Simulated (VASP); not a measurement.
# Tl2ICl with r2SCAN + D3(BJ): from relaxation to properties

What structure does Tl2ICl take at this level, and what are its properties? The steps: first try, rough relaxation of the start cell, full relaxation (r2SCAN + D3(BJ)), density, ELF and potential (r2SCAN + D3(BJ)) and bands along the symmetry lines (r2SCAN + D3(BJ)). The cell is invented: it takes the structure of a Materials Project entry for TlCl (space group 225 there), with some of its atoms replaced by other elements, volume scaled by an estimate. It may not be a known or stable phase.

Program: VASP 6.6.1. Level of theory: r2SCAN with D3(BJ); plane waves and PAW (Tl_d, I, Cl); invented cell. Results are calculated unless marked as measured.

Most raw output is cut from this account.

## Step 1: The starting structure

Symmetry: R-3m, No. 166, trigonal system. The conventional cell has a = 4.795 Å, b = 4.795 Å, c = 23.488 Å, α = 90.00°, β = 90.00°, γ = 120.00°. Nearest to Tl lie 3 Cl at 3.39 Å and 3 I at 3.39 Å. I has 6 Tl at 3.39 Å nearest. Nearest to Cl lie 6 Tl at 3.39 Å. It derives from TlCl. it takes the structure of a Materials Project entry for TlCl (space group 225 there), with some of its atoms replaced by other elements, volume scaled by an estimate. Farther neighbours and most contacts between anions are not listed.

Coordinates:

```cif
data_structure
_symmetry_space_group_name_H-M 'R-3m:H'
_symmetry_Int_Tables_number 166
_cell_length_a 4.7945
_cell_length_b 4.7945
_cell_length_c 23.4883
_cell_angle_alpha 90.000
_cell_angle_beta 90.000
_cell_angle_gamma 120.000
_cell_volume 467.60
loop_
_atom_site_label
_atom_site_type_symbol
_atom_site_symmetry_multiplicity
_atom_site_Wyckoff_symbol
_atom_site_fract_x
_atom_site_fract_y
_atom_site_fract_z
_atom_site_occupancy
Tl1 Tl 6 c 0.00000 0.00000 0.75000 1
I1 I 3 a 0.00000 0.00000 0.00000 1
Cl1 Cl 3 b 0.66667 0.33333 0.83333 1
```

## Step 2: First try

This run is made with a changed input; what comes of it follows.

File INCAR:

```
SYSTEM = Tl2ICl
PREC = Accurate
ENCUT = 400
EDIFF = 1E-06
NELM = 6
ISMEAR = -1
SIGMA = 0.05
LREAL = .FALSE.
ALGO = Normal
METAGGA = R2SCAN
IVDW = 12
VDW_S6 = 1
VDW_S8 = 0.78981345
VDW_A1 = 0.49484001
VDW_A2 = 5.73083694
LASPH = .TRUE.
NBANDS = 26
LORBIT = 11
LWAVE = .FALSE.
LCHARG = .FALSE.
KPAR = 2
IBRION = 2
NSW = 30
ISIF = 3
EDIFFG = -0.01
```

File POSCAR:

```
Tl2ICl
1.0
    2.3972660000      1.3840620000      7.8294390000
   -2.3972660000      1.3840620000      7.8294390000
    0.0000000000     -2.7681250000      7.8294390000
Tl I Cl
2 1 1
Direct
    0.7500000000      0.7500000000      0.7500000000
    0.2500000000      0.2500000000      0.2500000000
    0.0000000000      0.0000000000      0.0000000000
    0.5000000000      0.5000000000      0.5000000000
```

File KPOINTS:

```
Automatic mesh
0
Gamma
6 6 6
0 0 0
```

The projector-augmented-wave data sets are Tl_d, I and Cl (PBE family, release 64).

On the command line:

```sh
> mpirun -np 2 vasp_std
```

The job ended after 4.6 min (2 MPI ranks of Intel Xeon Platinum 8488C (Sapphire Rapids), shared host).

The run was cut off at its time limit.

## Step 3: Rough relaxation of the start cell

The start is only an estimate, so a cheap relaxation brings it near a minimum before any careful run.

Changes to INCAR since step 2:

```diff
@@ -1,6 +1,6 @@
 SYSTEM = Tl2ICl
-PREC = Accurate
+PREC = Normal
 ENCUT = 400
-EDIFF = 1E-06
-NELM = 6
+EDIFF = 1E-05
+NELM = 60
 ISMEAR = -1
@@ -22,4 +22,4 @@
 IBRION = 2
-NSW = 30
+NSW = 40
 ISIF = 3
-EDIFFG = -0.01
+EDIFFG = -0.04
```

POSCAR is that of step 2.

File KPOINTS:

```
Automatic mesh
0
Gamma
4 4 4
0 0 0
```

On the command line:

```sh
> mpirun -np 2 vasp_std
```

The job ended after 9.3 min (2 MPI ranks; peak memory 0.62 GiB; 19 min of CPU time).

The gap is read on the k-mesh alone, so it is an upper bound where the band edges lie off the mesh. This relaxation is a rough one on cheap settings, only to bring the start near its minimum. The PAW data sets were made with PBE, which is usual practice but a small mismatch for other functionals. The run keeps the 12 symmetry operations of its start, so it cannot find a distortion of lower symmetry.

Relaxation path:

| step | energy less that of the first step (eV) | largest force (eV/Å) | pressure (GPa) | volume (Å³) |
| --- | --- | --- | --- | --- |
| 1 | 0.0000 | 0.6832 | 0.19 | 155.87 |
| 2 | -0.0427 | 0.5773 | 0.07 | 156.90 |
| 3 | -0.1182 | 0.2865 | -0.76 | 159.83 |
| 4 | -0.0826 | 0.1854 | -1.70 | 165.80 |
| 5 | -0.1303 | 0.0968 | -1.28 | 162.01 |
| 6 | -0.1583 | 0.0308 | -0.66 | 158.16 |
| 7 | -0.1646 | 0.0205 | -0.12 | 155.61 |

| conventional cell, symmetrised | before | after | change |
| --- | --- | --- | --- |
| a (Å) | 4.795 | 4.804 | +0.2 % |
| b (Å) | 4.795 | 4.804 | +0.2 % |
| c (Å) | 23.488 | 23.357 | -0.6 % |
| volume (Å³/atom) | 38.97 | 38.90 | -0.2 % |

The atoms that moved most (Å, as changes of fractional coordinates times the final cell):

| atom | dx | dy | dz | length |
| --- | --- | --- | --- | --- |
| Tl2 | 0.000 | 0.000 | -0.246 | 0.246 |
| Tl1 | 0.000 | 0.000 | 0.246 | 0.246 |

The relaxed structure:

```xyz
4
Lattice="2.4020 1.3868 7.7858 -2.4020 1.3868 7.7858 0.0000 -2.7736 7.7858" Properties=species:S:1:pos:R:3 pbc="T T T"
Tl    0.0000    0.0000   17.7637
Tl    0.0000    0.0000    5.5936
I     0.0000    0.0000    0.0000
Cl    0.0000    0.0000   11.6787
```

Numbers from this step:

- electrons: 40
- bands: 26
- irreducible k-points: 13
- symmetry operations: 12
- free energy (TOTEN): -141.2265 eV
- Fermi energy: 2.580 eV
- pressure: -0.1154 GPa
- metallic: no
- valence top at k: 0, 0, 0
- conduction bottom at k: 0.5, 0.5, 0
- least direct gap at k: 0, 0, 0
- SCF cycles over all ionic steps: 57
- gap on the k-mesh: 2.515 eV
- least direct gap on the k-mesh: 2.614 eV

It ends with a largest force of 0.021 eV/Å and a pressure of -0.12 GPa.

## Step 4: Full relaxation (r2SCAN + D3(BJ))

Properties are meant for the cell that this level of theory prefers, so cell and atoms are relaxed first (ISIF = 3) until forces and stress are small; EDIFFG sets the threshold.

Changes to INCAR since step 3:

```diff
@@ -1,6 +1,6 @@
 SYSTEM = Tl2ICl
-PREC = Normal
+PREC = Accurate
 ENCUT = 400
-EDIFF = 1E-05
-NELM = 60
+EDIFF = 1E-06
+NELM = 100
 ISMEAR = -1
@@ -22,4 +22,4 @@
 IBRION = 2
-NSW = 40
+NSW = 60
 ISIF = 3
-EDIFFG = -0.04
+EDIFFG = -0.01
```

File POSCAR:

```
Tl2ICl
1.0
    2.4020054266      1.3867983113      7.7857697065
   -2.4020054266      1.3867983113      7.7857697065
    0.0000000000     -2.7735976185      7.7857697054
Tl I Cl
2 1 1
Direct
    0.7605183357      0.7605183357      0.7605183357
    0.2394816643      0.2394816643      0.2394816643
    0.0000000000      0.0000000000      0.0000000000
    0.5000000000      0.5000000000      0.5000000000
```

File KPOINTS:

```
Automatic mesh
0
Gamma
6 6 6
0 0 0
```

On the command line:

```sh
> mpirun -np 2 vasp_std
```

Elapsed: 37 min, on 2 MPI ranks; peak memory 0.99 GiB; 73 min of CPU time.

Relaxation path:

| step | energy less that of the first step (eV) | largest force (eV/Å) | pressure (GPa) | volume (Å³) |
| --- | --- | --- | --- | --- |
| 1 | 0.0000 | 0.0145 | -0.11 | 155.61 |
| 2 | -0.0002 | 0.0104 | -0.01 | 155.02 |
| 3 | -0.0002 | 0.0091 | 0.03 | 154.82 |
| 4 | -0.0002 | 0.0105 | 0.02 | 154.94 |
| 5 | -0.0002 | 0.0106 | 0.01 | 154.98 |
| 6 | -0.0002 | 0.0107 | 0.01 | 154.99 |
| 7 | -0.0002 | 0.0109 | 0.01 | 155.01 |
| 8 | -0.0002 | 0.0072 | 0.00 | 155.01 |

| conventional cell, symmetrised | before | after | change |
| --- | --- | --- | --- |
| a (Å) | 4.804 | 4.800 | -0.1 % |
| b (Å) | 4.804 | 4.800 | -0.1 % |
| c (Å) | 23.357 | 23.309 | -0.2 % |
| volume (Å³/atom) | 38.90 | 38.75 | -0.4 % |

The relaxed structure:

```xyz
4
Lattice="2.3999 1.3856 7.7697 -2.3999 1.3856 7.7697 0.0000 -2.7711 7.7697" Properties=species:S:1:pos:R:3 pbc="T T T"
Tl    0.0000    0.0000   17.7257
Tl    0.0000    0.0000    5.5834
I     0.0000    0.0000    0.0000
Cl    0.0000    0.0000   11.6546
```

Numbers from this step:

* irreducible k-points: 32
* free energy (TOTEN): -141.2278 eV
* Fermi energy: 2.618 eV
* pressure: 0.003107 GPa
* SCF cycles over all ionic steps: 45
* gap on the k-mesh: 2.506 eV
* least direct gap on the k-mesh: 2.601 eV

It ends with a largest force of 0.007 eV/Å and a pressure of 0.00 GPa.

## Step 5: Density, ELF and potential (r2SCAN + D3(BJ))

A single point on the relaxed cell gives a clean self-consistent state, with density, ELF and potential written out.

Changes to INCAR since step 4:

```diff
@@ -19,7 +19,5 @@
 LWAVE = .FALSE.
-LCHARG = .FALSE.
-KPAR = 2
-IBRION = 2
-NSW = 60
-ISIF = 3
-EDIFFG = -0.01
+LCHARG = .TRUE.
+ISIF = 2
+LELF = .TRUE.
+LVHAR = .TRUE.
```

File POSCAR:

```
Tl2ICl
1.0
    2.3998573711      1.3855581314      7.7697182430
   -2.3998573711      1.3855581314      7.7697182430
    0.0000000000     -2.7711172558      7.7697182415
Tl I Cl
2 1 1
Direct
    0.7604620066      0.7604620066      0.7604620066
    0.2395379934      0.2395379934      0.2395379934
    0.0000000000      0.0000000000      0.0000000000
    0.5000000000      0.5000000000      0.5000000000
```

KPOINTS is that of step 4.

On the command line:

```sh
> mpirun -np 2 vasp_std
```

It took 11 min on 2 MPI ranks; peak memory 0.64 GiB; 21 min of CPU time.

This step gave:

- SCF cycles: 14
- free energy (TOTEN): -141.2276 eV
- pressure: -3.51e-4 GPa

Valence electrons inside each PAW sphere by angular momentum. Sphere charges, by row:

| atom | s (e) | p (e) | d (e) | tot (e) |
| --- | --- | --- | --- | --- |
| Tl1 | 1.319 | 0.121 | 9.656 | 11.1 |
| Tl2 | 1.319 | 0.121 | 9.656 | 11.1 |
| I3 | 1.506 | 2.83 | 0.006 | 4.342 |
| Cl4 | 1.609 | 3.526 | 0 | 5.135 |

Valence density in the ac plane of the conventional cell at fractional y = 0.000, with atoms of Tl and I and Cl within 0.2 Å of it. It is the smooth field of the valence electrons, not physical close to the nuclei.

Ten steps, logarithmic in the rise over the least value, from '0' (0.0 e/Å³) to '9' (5.7 e/Å³), each cell a mean:
```
35542100013454
32211111111122
00001122210000
00001122210000
54321111111245
99742000013589
76531111112467
11111222221111
00001222211000
00001122110000
32211122111123
66531100012466
66531100112466
21111122211112
00001122110000
00011223221000
21111222211111
87531100012468
98642000013589
43211122111234
00001122210000
00001122210000
33221111111233
24542100023453
```
Columns run along a (4.8 Å), rows up along c (23.3 Å), edges of the conventional cell, whose origin can differ from the input's. Atoms in or near the plane, at fractional coordinates: Tl at (0.00, 0.76), Tl at (0.00, 0.24), I at (0.00, 0.00), Cl at (0.00, 0.50).

ELF in the ac plane of the conventional cell at fractional y = 0.000, with atoms of Tl and I and Cl within 0.2 Å of it. It is the smooth field of the valence electrons, not physical close to the nuclei.

Values, 24 rows by 14 columns, each cell a mean:
```
0.74 0.82 0.86 0.80 0.59 0.25 0.05 0.03 0.12 0.43 0.73 0.85 0.85 0.77
0.65 0.59 0.44 0.24 0.12 0.13 0.19 0.21 0.16 0.11 0.17 0.35 0.53 0.63
0.05 0.04 0.03 0.04 0.08 0.14 0.17 0.18 0.16 0.11 0.06 0.03 0.03 0.05
0.06 0.04 0.03 0.04 0.10 0.19 0.26 0.28 0.23 0.14 0.06 0.03 0.03 0.06
0.38 0.36 0.28 0.15 0.09 0.20 0.36 0.40 0.28 0.13 0.10 0.21 0.33 0.38
0.21 0.19 0.41 0.39 0.21 0.06 0.04 0.04 0.04 0.12 0.31 0.44 0.30 0.13
0.31 0.35 0.35 0.24 0.13 0.15 0.25 0.28 0.20 0.12 0.18 0.31 0.37 0.32
0.12 0.09 0.08 0.19 0.43 0.65 0.75 0.77 0.71 0.55 0.29 0.11 0.08 0.11
0.01 0.02 0.07 0.22 0.40 0.52 0.58 0.59 0.55 0.46 0.31 0.12 0.03 0.01
0.03 0.02 0.02 0.04 0.08 0.13 0.17 0.17 0.15 0.11 0.06 0.03 0.02 0.02
0.57 0.49 0.31 0.13 0.09 0.18 0.27 0.29 0.23 0.12 0.08 0.22 0.41 0.54
0.65 0.82 0.84 0.66 0.29 0.07 0.06 0.07 0.05 0.15 0.50 0.78 0.85 0.73
0.74 0.83 0.80 0.58 0.23 0.07 0.09 0.10 0.07 0.12 0.41 0.72 0.83 0.78
0.44 0.36 0.20 0.08 0.09 0.19 0.28 0.29 0.24 0.13 0.07 0.13 0.29 0.41
0.01 0.01 0.02 0.05 0.09 0.14 0.17 0.18 0.16 0.12 0.07 0.03 0.01 0.01
0.01 0.02 0.07 0.25 0.47 0.61 0.67 0.68 0.64 0.55 0.36 0.14 0.03 0.01
0.18 0.15 0.11 0.15 0.35 0.58 0.71 0.73 0.66 0.47 0.23 0.11 0.12 0.17
0.27 0.32 0.39 0.29 0.15 0.10 0.16 0.18 0.12 0.11 0.22 0.36 0.37 0.28
0.24 0.23 0.41 0.36 0.19 0.06 0.06 0.07 0.05 0.11 0.28 0.42 0.33 0.18
0.35 0.31 0.21 0.11 0.10 0.25 0.41 0.45 0.33 0.16 0.09 0.16 0.27 0.34
0.03 0.02 0.02 0.04 0.08 0.15 0.20 0.21 0.18 0.11 0.06 0.02 0.02 0.03
0.11 0.08 0.04 0.04 0.09 0.16 0.20 0.21 0.19 0.13 0.06 0.04 0.06 0.10
0.74 0.70 0.56 0.35 0.16 0.11 0.15 0.17 0.13 0.12 0.25 0.47 0.64 0.73
0.68 0.79 0.87 0.84 0.66 0.30 0.05 0.03 0.15 0.51 0.78 0.86 0.84 0.72
```
Columns run along a (4.8 Å), rows up along c (23.3 Å), edges of the conventional cell, whose origin can differ from the input's. Atoms in or near the plane, at fractional coordinates: Tl at (0.00, 0.76), Tl at (0.00, 0.24), I at (0.00, 0.00), Cl at (0.00, 0.50).

Electrostatic potential energy in the ac plane of the conventional cell at fractional y = 0.000, with atoms of Tl and I and Cl within 0.2 Å of it. With pseudopotentials it is smooth inside the atoms' cores, unlike the true potential.

Values in eV, 24 rows by 14 columns, each cell a mean:
```
-57 -48 -24  -2   3   4   4   4   4   3   1 -11 -39 -54
  1   2   3   3   3   2   2   1   2   3   3   3   2   1
  4   4   4   3   3   2   1   1   1   2   3   4   4   4
  3   3   4   4   4   4   3   3   3   4   4   4   4   3
-14  -9  -2   2   3   4   4   4   4   4   2   0  -6 -13
-69 -62 -33  -6   1   3   4   4   4   2  -1 -18 -51 -67
-36 -27 -11  -1   2   3   4   4   4   3   1  -5 -19 -33
  3   3   3   4   3   3   2   2   3   3   4   3   3   3
  4   4   4   4   4   3   2   2   2   3   4   4   4   4
  4   4   4   4   3   2   1   1   2   3   3   4   4   4
  3   3   4   4   3   2   1   0   1   2   3   4   4   3
-56 -44 -11   2   4   3   3   3   3   4   3  -2 -29 -53
-44 -32  -7   2   4   3   3   3   3   4   3   0 -20 -41
  4   4   4   4   3   1   0   0   1   2   3   4   4   4
  4   4   4   4   3   2   2   2   2   3   4   4   4   4
  4   4   4   4   4   3   2   2   2   3   4   4   4   4
  1   2   3   3   3   3   3   2   3   3   3   3   2   1
-47 -38 -17  -2   2   3   4   4   4   3   0  -9 -29 -45
-64 -56 -29  -5   1   3   4   4   4   2  -1 -16 -46 -62
 -6  -3   0   2   3   4   4   4   4   4   3   1  -1  -5
  4   4   4   4   4   3   3   3   3   4   4   4   4   4
  4   4   4   3   3   2   1   0   1   2   3   4   4   4
 -3  -1   2   3   3   3   2   2   2   3   3   2   1  -2
-65 -59 -32  -4   2   4   4   4   4   3   0 -16 -50 -64
```
Columns run along a (4.8 Å; values clipped at the 3rd and 97th percentile), rows up along c (23.3 Å), edges of the conventional cell, whose origin can differ from the input's. Atoms in or near the plane, at fractional coordinates: Tl at (0.00, 0.76), Tl at (0.00, 0.24), I at (0.00, 0.00), Cl at (0.00, 0.50).

In this run the pressure is 0.00 GPa, small enough to go on.

## Step 6: Bands along the symmetry lines (r2SCAN + D3(BJ))

Levels along the symmetry lines show where the bands peak and cross; KPOINTS_OPT computes them in the converged potential.

Changes to INCAR since step 5:

```diff
@@ -16,8 +16,6 @@
 LASPH = .TRUE.
-NBANDS = 26
+NBANDS = 34
 LORBIT = 11
 LWAVE = .FALSE.
-LCHARG = .TRUE.
-ISIF = 2
-LELF = .TRUE.
-LVHAR = .TRUE.
+LCHARG = .FALSE.
+KPAR = 2
```

POSCAR is that of step 5.

KPOINTS is that of step 5.

File KPOINTS_OPT:

```
Line mode
16
Line-mode
Reciprocal
  0.00000000   0.00000000   0.00000000 GAMMA
  0.50000000   0.00000000   0.00000000 L

  0.50000000   0.00000000   0.00000000 L
  0.50000000   0.18786725  -0.18786725 B1

  0.81213275   0.50000000   0.18786725 B
  0.50000000   0.50000000   0.50000000 Z

  0.50000000   0.50000000   0.50000000 Z
  0.00000000   0.00000000   0.00000000 GAMMA

  0.00000000   0.00000000   0.00000000 GAMMA
  0.34393363   0.00000000  -0.34393363 X

  0.65606637   0.34393363   0.00000000 Q
  0.50000000   0.50000000   0.00000000 F

  0.50000000   0.50000000   0.00000000 F
  0.65606637   0.65606637   0.18786725 P1

  0.65606637   0.65606637   0.18786725 P1
  0.50000000   0.50000000   0.50000000 Z

  0.50000000   0.00000000   0.00000000 L
  0.81213275   0.34393363   0.34393363 P
```

On the command line:

```sh
> mpirun -np 2 vasp_std
```

It took 24 min on 2 MPI ranks.

The run was cut off at its time limit.

The self-consistent loop had finished, and the limit fell in the path of KPOINTS_OPT; fewer path points or more time would be the way on.

## Step 7: Outcome

```yaml
relaxed_volume: 38.75 Å³/atom
relaxed_conventional_cell_a_b_c: 4.800, 4.800, 23.309 Å; angles 90.0, 90.0, 120.0°
space_group_after_relaxing_within_0p02_a: R-3m (No. 166)
```

**Reading.** With r2SCAN + D3(BJ), Tl2ICl relaxes to 38.75 Å³/atom in space group R-3m (held by the symmetry of the run). Not obtained: bands along the symmetry lines (r2SCAN + D3(BJ)), because the run hit its time limit. Spin-orbit coupling is left out, and with elements this heavy it would split and shift bands near the edges, and it can change the kind of a small gap. No search among competing phases was made. All values are for a static lattice at zero temperature.

[Lines on the potential files, build, host, timing and source positions are cut from VASP's logs without a mark.]

[Logs are printed without paths, hosts, clocks, repeated set-up lines and the standing remarks that a program may print on its own settings, such as how far it seeks lower states.]

[Hosts, paths, dates, database ids (printed as entryN), source tags and the programs' standing remarks are cut or masked in the printed files.]

[A measured line is paired with the nearest computed mode of its activity, which favours agreement.]

[In band tables of VASP the shares of atoms and orbitals are scaled to a sum of 1 inside the atoms' spheres.]
